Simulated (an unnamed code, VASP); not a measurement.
# CoSi2 in two plane-wave programs, part 2 of 2

Aim: how closely do two programs agree when they are given the same cell, functional and k mesh? The cell is taken from a series of runs on this material, whose earlier steps may have relaxed, scaled, displaced or heated it; both programs get it as it stands.

VASP 6.6.1 and the unnamed code.

So far: Starting point; VASP: zone-centre phonons, PBEsol.

## 3. The unnamed code: zone-centre phonons, PBEsol

Level of this step: the unnamed code beside VASP: Kohn-Sham DFT, plane waves, PBEsol (unnamed code).

The unnamed code runs on its PAW soft_1 files.

The same cell, functional, mesh and smearing now go to the unnamed code, which takes its cutoff from its data sets.

input.yaml reads:

```yaml
crystal:
  lattice:
    - [0.0, 2.7625260247, 2.5482110037]
    - [2.7625260247, 0.0, 2.5482110037]
    - [2.7625260247, 2.7625260247, 0.0]
  atoms:
    - { symbol: Si, position: [0.25, 0.25, 0.25] }
    - { symbol: Si, position: [0.75, 0.75, 0.75] }
    - { symbol: Co, position: [0.0, 0.0, 0.0] }
kpoints:
  mp_grid: { grid: [16, 16, 16] }
hamiltonian:
  xc: pbesol
  pseudopotentials: { kind: paw, paw: { folder: soft_1 }, xc_functional: pbe }
scf:
  occupations: { method: methfessel_paxton, width: 0.2 }
output:
  eigenvalues: true
phonons:
  method: dfpt
```

Started as:

```bash
> dft run input.yaml --threads 4 --pin off --max-ram 10240MiB --backend cpu --events-out ev --progress --plain --runs-dir out
```

Numbers of over 12 decimals in the logs are rounded to 6 here.

Output:

```text
zone centre: on kpoints.mp_grid the ground state, and the responses unless they are solved on pairs of k-points, stand on 621 of the mesh's 4096 k-points, reduced under 4 symmetry operations, with k and −k counted as one. Each operation leaves every solved displacement unchanged or reverses it
Engine: dft, x86_64-unknown-linux-gnu
Pseudopotentials: kind: paw
Pseudopotential: Si, paw, valence charge 4, recommended cutoff 420 eV (normal), soft_1/Si.paw
Pseudopotential: Co, paw, valence charge 17, recommended cutoff 420 eV (normal), soft_1/Co.paw
Functional definition: PBEsol
  exchange = pbesol_x
  correlation = pbesol_c
Crystal: 3 atoms, lattice volume = 38.894 Å³
Basis set: ecut = 420 eV, 789 PW (Γ), exchange–correlation on 54×54×54 points (8 copies of the dense FFT grid, shifted against one another)
Bands: 17, of which v1, the nominal top of the filled ones, is band 13 counted from 1 (12 counted from 0)
Symmetry: 16 space group operations
k-points: 621 of 4096 (irreducible under 4 space group operations, time reversal used)
Non-local potential: Si, projectors of the file, l = 0: 2, l = 1: 2, l = 2: 1
Non-local potential: Co, projectors of the file, l = 0: 3, l = 1: 2, l = 2: 3, l = 3: 1
PAW form: soft (Blöchl's): semilocal exchange-correlation on the pseudo side does not see the compensation charge
PAW frozen core: Si, regenerated for the run's functional, and the local potential with it (the file was generated under x = pbe(κ = 0.804, μ = 0.219515), c = pbe(β = 0.066725))
PAW frozen core: Co, regenerated for the run's functional, and the local potential with it (the file was generated under x = pbe(κ = 0.804, μ = 0.219515), c = pbe(β = 0.066725))
PAW one-centre angular grid: Si, 110 points (default); XC on 64 Gauss nodes
PAW one-centre angular grid: Co, 590 points (default); XC on 64 Gauss nodes
Initial density: superposition of atomic densities (chi_scale 0.1, normalization cell, long waves kept (reshape's long-wave potential 0.00 eV rms))
Initial wavefunctions: pseudopotential atomic-orbital guess
Functional: x = pbesol(κ = 0.804, μ = 0.123457), c = pbesol(β = 0.046)
SCF iter   1: F=—  HF=-6338.889193 eV  |F-HF|=—  |Δ(HF+E_count)|=         —  Δρ=1.41e-1  dr2=8.55e0  ethr=3.10e-3  ⟨swp⟩=5.2  Hψ=53721  notcnv=0
preconditioner: auto → Kerker (q_TF=auto, 2.535 Å⁻¹)  [metal: Δε(μ)=0.002 eV  Ē_g=8.607 eV  σ=0.200 eV  W_gap=0.01  n_scr=14 (ndim 8)  ℏωp=24.5 eV  f_vac=0.000  D(μ)=0.99/eV (n_scr^D=8)]
SCF iter   2: F=—  HF=-6338.122851 eV  |F-HF|=—  |Δ(HF+E_count)|=   7.66e-1  S|Δr|=    0.00e0  Δρ=5.90e-2  dr2=2.10e0  ethr=3.10e-3  ⟨swp⟩=2.4  Hψ=21190  notcnv=0  defer=103
SCF iter   3: F=—  HF=-6337.664119 eV  |F-HF|=—  |Δ(HF+E_count)|=   4.59e-1  S|Δr|=    0.00e0  Δρ=2.00e-2  dr2=2.23e-1  ethr=3.10e-3  ⟨swp⟩=2.2  Hψ=18366  notcnv=0  defer=103
SCF iter   4: F=—  HF=-6337.637917 eV  |F-HF|=—  |Δ(HF+E_count)|=   2.62e-2  S|Δr|=    0.00e0  Δρ=9.51e-3  dr2=2.56e-2  ethr=8.93e-4  ⟨swp⟩=1.1  Hψ=15533  notcnv=0  defer=98
SCF iter   5: F=—  HF=-6337.636855 eV  |F-HF|=—  |Δ(HF+E_count)|=   1.06e-3  S|Δr|=    0.00e0  Δρ=3.41e-3  dr2=5.78e-3  ethr=1.02e-4  ⟨swp⟩=1.1  Hψ=10800  notcnv=0  defer=88
SCF iter   6: F=—  HF=-6337.636095 eV  |F-HF|=—  |Δ(HF+E_count)|=   7.60e-4  S|Δr|=    0.00e0  Δρ=8.06e-4  dr2=4.43e-4  ethr=2.31e-5  ⟨swp⟩=1.0  Hψ=10502  notcnv=0  defer=88
SCF iter   7: F=—  HF=-6337.636089 eV  |F-HF|=—  |Δ(HF+E_count)|=   6.07e-6  S|Δr|=    0.00e0  Δρ=1.58e-4  dr2=1.48e-5  ethr=1.77e-6  ⟨swp⟩=2.2  Hψ=15492  notcnv=0  defer=88
SCF iter   8: F=—  HF=-6337.636089 eV  |F-HF|=—  |Δ(HF+E_count)|=   5.29e-8  S|Δr|=    0.00e0  Δρ=2.42e-5  dr2=2.55e-7  ethr=5.93e-8  ⟨swp⟩=2.2  Hψ=13411  notcnv=0  defer=88
SCF iter   9: F=—  HF=-6337.636091 eV  |F-HF|=—  |Δ(HF+E_count)|=   1.47e-6  S|Δr|=    0.00e0  Δρ=6.03e-6  dr2=1.29e-8  ethr=1.02e-9  ⟨swp⟩=2.0  Hψ=15485  notcnv=0  defer=88
SCF iter  10: F=—  HF=-6337.636091 eV  |F-HF|=—  |Δ(HF+E_count)|=   1.64e-9  S|Δr|=    0.00e0  Δρ=1.08e-6  dr2=4.85e-10  ethr=5.17e-11  ⟨swp⟩=2.5  Hψ=15562  notcnv=0  defer=88
SCF iter  11: F=—  HF=-6337.636091 eV  |F-HF|=—  |Δ(HF+E_count)|=  3.46e-11  S|Δr|=    0.00e0  Δρ=2.61e-7  dr2=2.58e-11  ethr=1.94e-12  ⟨swp⟩=2.1  Hψ=15990  notcnv=0  defer=88
SCF iter  12: F=-6337.636091 eV  HF=-6337.636091 eV  |F-HF|=1.82e-12  |Δ(HF+E_count)|=    0.00e0  S|Δr|=    0.00e0  Δρ=9.64e-8  dr2=2.45e-12  ethr=1.00e-12  ⟨swp⟩=5.8  Hψ=43662  notcnv=0
SCF 1 converged in 12 iterations: F = -6337.636091 eV  dr2 = 2.45e-12
  greatest PAW one-centre occupation: 1.000 electrons in one spin orbital (limit 2), on the Co atom at site 2 (counted from 0), in its partial waves of l = 1
DFPT response loops at Γ: preconditioner auto → Kerker (q_TF=auto, 2.535 Å⁻¹) (partly filled bands, converged f_vac=0.000); β = 1.00, the filter's whole step (`scf.mixing.beta` (0.50) is not read by the response loops under this deck's `scf.mixing.preconditioner`; to damp them name `kerker` or `kerker_dos`, under which they read `scf.mixing.beta`, and type it under 1.00, their step now; both keys bind the ground state too); Broyden in place of MSR1
SCF converged after 12 iterations
Stability not checked: this state was not tested for a lower state beside it, because cold or Methfessel-Paxton smearing, or corrected tetrahedra, fill the levels in a way that the test cannot read (fill_not_monotonic; see scf.lower_state_search)
Free energy (F): -6337.636091 eV
Harris-Foulkes:  -6337.636091 eV  (|F-HF|=1.82e-12)
Internal energy: -6337.636829 eV  (E = F + TS)
E sigma→0 (E₀):  -6337.636275 eV
Entropy (-TS):   0.000738 eV (0.246 meV/atom)
Fermi energy:    12.541714 eV
--- Per-component energies (eV) ---
  E_band       = -289.932641
  E_kinetic    = 383.274505
  E_local      = -3922.254870  (includes V_loc(G=0)·N_el)
  E_nonlocal   = 480.556519
  E_hartree    = 1774.785477
  E_xc         = -207.667226
  E_vxc        = -219.685927  (∫ρ·V_xc dr)
  E_paw        = -2536.308299  (= ΣΔE_a)
  E_vpaw       = -561.393746  (= ΣTr[D̂ρ^β])
  E_aug_tail   = 0.000042  (compensation charges beyond the density's cutoff)
  E_ewald      = -2310.274518
  E_core_change = 0.251541  (= ΣΔE_core)
  E_smearing   = 0.000738  (= −TS)
  E_closure    = 0.000000  (closes the sum)
  Σ components = -6337.636091   (vs F -6337.636091, Δ=0.00e0)
--- Band table (eV; the first three rows and the last of 621) ---
  k-point 0: bands = [... 9 lower, 10.8725, 13.2706, 15.2485, 15.6682, 15.6682, 16.3109, 16.3109, 16.5310]
  k-point 1: bands = [... 9 lower, 10.8535, 13.3301, 14.6237, 15.3014, 15.5128, 16.3176, 16.6210, 17.1868]
  k-point 2: bands = [... 9 lower, 10.8039, 13.1324, 14.1658, 14.7351, 14.9485, 16.5208, 16.6395, 17.3684]
  k-point 620: bands = [... 9 lower, 10.6974, 10.6974, 10.8482, 11.2154, 13.7415, 15.1597, 21.2898, 21.8485]
--- Phonons (Γ-DFPT): 4 representative perturbations + reference, on 621 of 4096 k-points (Σ response iterations 12) ---
  k mesh reduced under 4 symmetry operations, with k and −k counted as one. Each operation leaves every solved displacement unchanged or reverses it
  ASR residual: 2.934e-5 → 0.000e0 eV/Å²; symmetrization residual: 1.486e-6 eV/Å²
  ASR residual per site (eV/Å²): 8.44e-6 8.44e-6 2.93e-5
  Γ frequencies (cm⁻¹): 0.00 0.00 0.00 285.65 285.65 315.11 315.11 320.60 390.29
  non-analytic LO–TO correction: not included (Born effective charges unavailable; polar crystals: no LO–TO splitting at Γ)
```

Elapsed: 2.4 min, on 4 threads of Intel Xeon at 2.50GHz (Skylake/Cascade Lake), shared host; peak memory 1.4 GiB.

In the SCF lines HF is the Harris–Foulkes energy and dr2 the Hartree energy of the density residual, in eV; the loop may stop once dr2 is under the threshold and the program's other checks hold. Hψ counts applications of the Hamiltonian.

## 4. Comparison

Known differences besides the potentials themselves: the data sets hold 25 valence electrons in the unnamed code (on its PAW soft_1 files) and 17 in VASP; the cutoff is 420 eV in the unnamed code and 600 eV in VASP; the unnamed code makes its cores anew for this functional, VASP keeps those of its PBE data sets. Total energies have different zeros and are not compared.

Both answers:

| quantity | unnamed code | VASP | difference |
| --- | --- | --- | --- |
| optical mode 1 to 2 (cm⁻¹) | 285.6 | 286.1 | -0.17 % |
| optical mode 3 to 4 (cm⁻¹) | 315.1 | 317.4 | -0.74 % |
| optical mode 5 (cm⁻¹) | 320.6 | 322.1 | -0.47 % |
| optical mode 6 (cm⁻¹) | 390.3 | 391.4 | -0.29 % |

Modes are paired by rising frequency, not by their patterns, so a pair may set unlike modes beside each other; they are those without the splitting of longitudinal modes.

## 5. Summary of results

```yaml
r_m_s_difference_of_the_optical_zone_centre_modes_each_program_s_sorted_by_frequency_zone_centre_phonons_pbesol: 1.6 cm⁻¹
difference_in_optical_mode_3_to_4_zone_centre_phonons_pbesol: -0.7 %
```

What this shows: The r.m.s. difference of the optical zone-centre modes, each program's sorted by frequency is 1.6 cm⁻¹ (zone-centre phonons, PBEsol). The data sets hold unlike numbers of valence electrons (25 in the unnamed code and 17 in VASP), so part of the differences may come from the potentials. Among the rows given in per cent, the largest difference of the zone-centre phonons, PBEsol pair is in optical mode 3 to 4, -0.7 %. How closely two codes agree says nothing of how well the functional describes the real material.

[Lines on the potential files, build, host, timing and source positions are cut from VASP's logs without a mark.]

[Logs are printed without paths, hosts, clocks, repeated set-up lines and the standing remarks that a program may print on its own settings, such as how far it seeks lower states.]

[Hosts, paths, dates, database ids (printed as entryN), source tags and the programs' standing remarks are cut or masked in the printed files.]

[VASP runs that did not converge can be left out without a line of their own.]
